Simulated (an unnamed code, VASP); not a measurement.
# CdTe: VASP beside the unnamed code, part 2 of 2

Aim: how closely do two programs agree when they are given the same cell, functional and k mesh? The structure shown is the end of the VASP relaxation below.

VASP 6.6.1 and the unnamed code.

So far: Set-up; VASP: relaxation, PBE with D3(BJ); the unnamed code: single point, PBE with D3(BJ).

The database entry behind the starting cell differs from later determinations by our own check (an axis about 1.1 % short against later determinations), so it need not match the best structure at ambient conditions.

**4. Differences**

Known differences besides the potentials themselves: the data sets hold 216 valence electrons in the unnamed code (default PAW (the set named soft_2) files) and 108 in VASP; the cutoff is 420 eV in the unnamed code and 400 eV in VASP (PREC = Normal, projectors in real space); VASP leaves aspherical gradient terms in its spheres out (LASPH is not set), the unnamed code keeps them. Total energies have different zeros and are not compared.

The two programs side by side:

| quantity | unnamed code | VASP | difference |
| --- | --- | --- | --- |
| gap on the k mesh (eV) | 1.168 | 1.158 | +0.011 |

Forces on 8 of the 12 atoms, those with the largest forces and the largest differences (eV/Å; atoms numbered as in POSCAR):

| atom | unnamed code x, y, z | VASP x, y, z |
| --- | --- | --- |
| Cd1 | 0.000, -0.201, 0.570 | 0.000, -0.187, 0.560 |
| Cd2 | 0.000, -0.201, 0.570 | 0.000, -0.187, 0.560 |
| Cd4 | 0.000, 0.014, -0.026 | 0.000, 0.000, -0.012 |
| Te7 | 0.000, 0.163, -0.554 | 0.000, 0.152, -0.575 |
| Te8 | 0.000, 0.163, -0.554 | 0.000, 0.152, -0.575 |
| Te9 | 0.000, -0.016, 0.024 | 0.000, 0.001, 0.005 |
| Te11 | 0.000, 0.033, -0.014 | 0.000, 0.019, 0.017 |
| Te12 | 0.000, 0.033, -0.014 | 0.000, 0.019, 0.017 |

The forces differ by 13 meV/Å r.m.s., which is 6.7 % of the r.m.s. force of 0.20 eV/Å (both taken over all components, held atoms included). A gap on the mesh is an upper bound, since the band edges may lie between its points. VASP's last cycles still show a density residual of 8e-03, so its state may not be settled.

**5. Further runs**

Further runs change the set-up of one program: the unnamed code's method, potentials or start, or VASP's data sets, cutoff or form of LDA. The table gives the unnamed code less VASP for each quantity, since a change that brings one quantity closer may part another.

| run | r.m.s. force difference (meV/Å) | gap on the k mesh (eV) |
| --- | --- | --- |
| as above | 13 | 0.011 |
| unnamed code's larger PAW set (cutoff 620 eV) | 12 | 0.010 |
| norm-conserving potentials (cutoff 1120 eV) | 12 | 0.011 |

Wall times of the further runs, in the table's order: the unnamed code 50 s and the unnamed code 1.8 min, on 4 threads of Arm Neoverse V1, shared host.

**6. The unnamed code: single point, PBE**

With cell and atoms fixed, the geometry can't cause a difference; cores, projectors, grids and the points listed under the comparison can.

input.yaml reads:

```yaml
crystal:
  lattice:
    - [9.0651089348, 0.0, 0.0]
    - [0.0, 6.41, 0.0]
    - [0.0, 0.0, 22.5325544674]
  atoms:
    - { symbol: Cd, position: [0.25, 0.5, 0.33285174] }
    - { symbol: Cd, position: [0.75, 0.5, 0.33285174] }
    - { symbol: Cd, position: [0.5, 0.0615503203, 0.4471454154] }
    - { symbol: Cd, position: [0.0, 0.0615503203, 0.4471454154] }
    - { symbol: Cd, position: [0.75, 0.4805721125, 0.5104883889] }
    - { symbol: Cd, position: [0.25, 0.4805721125, 0.5104883889] }
    - { symbol: Te, position: [0.5, 0.25, 0.33285174] }
    - { symbol: Te, position: [0.0, 0.25, 0.33285174] }
    - { symbol: Te, position: [0.75, 0.8000211988, 0.4265415704] }
    - { symbol: Te, position: [0.25, 0.8000211988, 0.4265415704] }
    - { symbol: Te, position: [0.0, 0.2778943619, 0.5543556737] }
    - { symbol: Te, position: [0.5, 0.2778943619, 0.5543556737] }
hamiltonian:
  xc: pbe
  pseudopotentials: { kind: paw }
kpoints:
  mp_grid: { grid: [2, 3, 1] }
scf:
  occupations: { method: gaussian, width: 0.05 }
  n_extra_bands: 7
efield:
  axis: 3
  dipole_correction: true
  ramp_width: 0.04
output:
  forces: true
  eigenvalues: true
```

On the command line:

```bash
$ dft run input.yaml --threads 4 --pin off --max-ram 9216MiB --backend cpu --events-out ev --progress --plain --runs-dir out
```

Numbers of over 12 decimals in the logs are rounded to 6 here.

Log:

```text
[...]
Crystal: 12 atoms, lattice volume = 1309.307 Å³
Basis set: ecut = 420 eV, 25641 PW (Γ), exchange–correlation on 128×90×320 points (8 copies of the dense FFT grid, shifted against one another)
Bands: 115, of which v1, the nominal top of the filled ones, is band 108 counted from 1 (107 counted from 0)
Symmetry: 4 space group operations
[...]
k-point 1: bands = [... 104 lower, -1.7113, -1.6529, -1.6314, -1.4705, 0.4695, 0.6345, 1.1901, 1.4386, ... 3 higher]
  k-point 2: bands = [... 104 lower, -1.8712, -1.8712, -1.7363, -1.7363, 0.7809, 0.7809, 1.5318, 1.5318, ... 3 higher]
  k-point 3: bands = [... 104 lower, -1.8466, -1.8466, -1.6885, -1.6885, 0.8238, 0.8238, 1.7127, 1.7127, ... 3 higher]
[key lines of the parts left out:]
SCF converged after 8 iterations
Free energy (F): -91409.784336 eV
Fermi energy:    -0.482435 eV
Dipole field:    D = -0.016333 V/Å  (p = -0.118180 e·Å, saw-weighted, corrected)
Work function:   Φ+ = 4.5442 eV   Φ− = 4.1762 eV
```

Run time: 21 s. Hardware: 4 threads of Arm Neoverse V1, shared host; peak memory 2.6 GiB.

**7. VASP: single point, PBE**

The same cell, functional, mesh and smearing now go to VASP, with its own data sets and cutoff.

INCAR reads:

```
SYSTEM = CdTe
PREC = Normal
ENCUT = 400
EDIFF = 1E-05
NELM = 120
ISMEAR = 0
SIGMA = 0.05
LREAL = Auto
ALGO = Fast
GGA = PE
NBANDS = 66
LORBIT = 11
LWAVE = .FALSE.
LCHARG = .FALSE.
NCORE = 4
IDIPOL = 3
LDIPOL = .TRUE.
DIPOL = 0.5 0.5 0.434
```

POSCAR reads:

```
CdTe
1.0
    9.0651089348      0.0000000000      0.0000000000
    0.0000000000      6.4100000000      0.0000000000
    0.0000000000      0.0000000000     22.5325544674
Cd Te
6 6
Direct
    0.2500000000      0.5000000000      0.3328517400
    0.7500000000      0.5000000000      0.3328517400
    0.5000000000      0.0615503203      0.4471454154
    0.0000000000      0.0615503203      0.4471454154
    0.7500000000      0.4805721125      0.5104883889
    0.2500000000      0.4805721125      0.5104883889
    0.5000000000      0.2500000000      0.3328517400
    0.0000000000      0.2500000000      0.3328517400
    0.7500000000      0.8000211988      0.4265415704
    0.2500000000      0.8000211988      0.4265415704
    0.0000000000      0.2778943619      0.5543556737
    0.5000000000      0.2778943619      0.5543556737
```

KPOINTS reads:

```
Automatic mesh
0
Gamma
2 3 1
0 0 0
```

PAW data sets: Cd and Te (PBE family, release 64).

On the command line:

```bash
$ mpirun -np 4 vasp_std
```

Log:

```text
[... set-up lines as in an earlier step ...]
 entering main loop
       N       E                     dE             d eps       ncg     rms          rms(c)
DAV:   1     0.796245307192E+03    0.79625E+03   -0.32614E+04   528   0.983E+02
DAV:   2     0.500066524763E+02   -0.74624E+03   -0.72643E+03   686   0.253E+02
DAV:   3    -0.264873979783E+02   -0.76494E+02   -0.76058E+02   600   0.897E+01
DAV:   4    -0.286388858695E+02   -0.21515E+01   -0.21483E+01   632   0.148E+01
[...]
RMM:  18    -0.265781689401E+02   -0.10919E-04   -0.35478E-06   272   0.434E-03    0.353E-03
RMM:  19    -0.265781964338E+02   -0.27494E-04   -0.28700E-06   349   0.411E-03    0.245E-03
RMM:  20    -0.265782013645E+02   -0.49307E-05   -0.28359E-07   137   0.202E-03
   1 F= -.26578201E+02 E0= -.26578201E+02  d E =-.503922E-14
```

From OUTCAR (step 7):

```text
  Total        3.1944400      0.9689344      1.0727973      0.0000000      0.3624818      0.0000000
  in kB        3.9089835      1.1856690      1.3127644      0.0000000      0.4435630      0.0000000
  external PRESSURE =       2.1358056 kB  Pullay stress =       0.0000000 kB

 POSITION                                       TOTAL-FORCE (eV/Angst)
 -----------------------------------------------------------------------------------
      2.26628      3.20500      7.50000         0.000000     -0.191740      0.475333
      6.79883      3.20500      7.50000        -0.000000     -0.191740      0.475333
      4.53255      0.39454     10.07533        -0.000000     -0.003046      0.003837
      0.00000      0.39454     10.07533        -0.000000     -0.003046      0.003837
      6.79883      3.08047     11.50261        -0.000000      0.010588      0.083156
      2.26628      3.08047     11.50261        -0.000000      0.010588      0.083156
      4.53255      1.60250      7.50000        -0.000000      0.155661     -0.684256
      0.00000      1.60250      7.50000        -0.000000      0.155661     -0.684256
      6.79883      5.12814      9.61107        -0.000000      0.003619     -0.003622
      2.26628      5.12814      9.61107        -0.000000      0.003619     -0.003622
      0.00000      1.78130     12.49105         0.000000      0.024918      0.125552
      4.53255      1.78130     12.49105        -0.000000      0.024918      0.125552
 -----------------------------------------------------------------------------------
    total drift:                                0.000000     -0.027350      0.024854

  FREE ENERGIE OF THE ION-ELECTRON SYSTEM (eV)
  ---------------------------------------------------
  free  energy   TOTEN  =       -26.5782013645 eV

  energy  without entropy=      -26.5782013645  energy(sigma->0) =      -26.57820136

[... 2 parts as in an earlier step ...]

[... 1 further part left out ...]
[key lines of the parts left out:]
E-fermi :  -2.3970
```

**8. Comparison**

Both answers:

| quantity | unnamed code | VASP | difference |
| --- | --- | --- | --- |
| gap on the k mesh (eV) | 1.168 | 1.158 | +0.011 |

Forces on 8 of the 12 atoms, those with the largest forces and the largest differences (eV/Å; atoms numbered as in POSCAR):

| atom | unnamed code x, y, z | VASP x, y, z |
| --- | --- | --- |
| Cd1 | 0.000, -0.206, 0.485 | 0.000, -0.192, 0.475 |
| Cd2 | 0.000, -0.206, 0.485 | 0.000, -0.192, 0.475 |
| Cd5 | 0.000, 0.004, 0.080 | 0.000, 0.011, 0.083 |
| Te7 | 0.000, 0.167, -0.663 | 0.000, 0.156, -0.684 |
| Te8 | 0.000, 0.167, -0.663 | 0.000, 0.156, -0.684 |
| Te9 | 0.000, -0.012, 0.015 | 0.000, 0.004, -0.004 |
| Te11 | 0.000, 0.040, 0.094 | 0.000, 0.025, 0.126 |
| Te12 | 0.000, 0.040, 0.094 | 0.000, 0.025, 0.126 |

The forces differ by 13 meV/Å r.m.s., which is 6.3 % of the r.m.s. force of 0.21 eV/Å (both taken over all components). A gap on the mesh is an upper bound, since the band edges may lie between its points.

**9. What the set-up changes**

Further runs change the set-up of one program: the unnamed code's method, potentials or start, or VASP's data sets, cutoff or form of LDA. The table gives the unnamed code less VASP for each quantity, since a change that brings one quantity closer may part another.

| run | r.m.s. force difference (meV/Å) | gap on the k mesh (eV) |
| --- | --- | --- |
| as above | 13 | 0.011 |
| unnamed code's larger PAW set (cutoff 620 eV) | 12 | 0.010 |

The further unnamed-code run took 51 s on 4 threads of Arm Neoverse V1, shared host.

**10. What came out**

```yaml
r_m_s_force_difference_single_point_pbe_with_d3_bj: 13 meV/Å
r_m_s_force_difference_single_point_pbe: 6.3 % of the r.m.s. force
```

What this shows: The r.m.s. force difference is 6.3 % of the r.m.s. force (single point, PBE), beyond the 3 % picked in this series as the mark of a large difference. For single point, PBE with D3(BJ), no further run moves any of the tabulated differences by more than a quarter of its size. For single point, PBE, no further run moves any of the tabulated differences by more than a quarter of its size. 1 further run of this series is not shown here. Such differences can come from data sets, numerical settings and the points named under the comparisons, not from the functional's error against experiment.

[Lines on the potential files, build, host, timing and source positions are cut from VASP's logs without a mark.]

[Logs are printed without paths, hosts, clocks, repeated set-up lines and the standing remarks that a program may print on its own settings, such as how far it seeks lower states.]

[Hosts, paths, dates, database ids (printed as entryN), source tags and the programs' standing remarks are cut or masked in the printed files.]
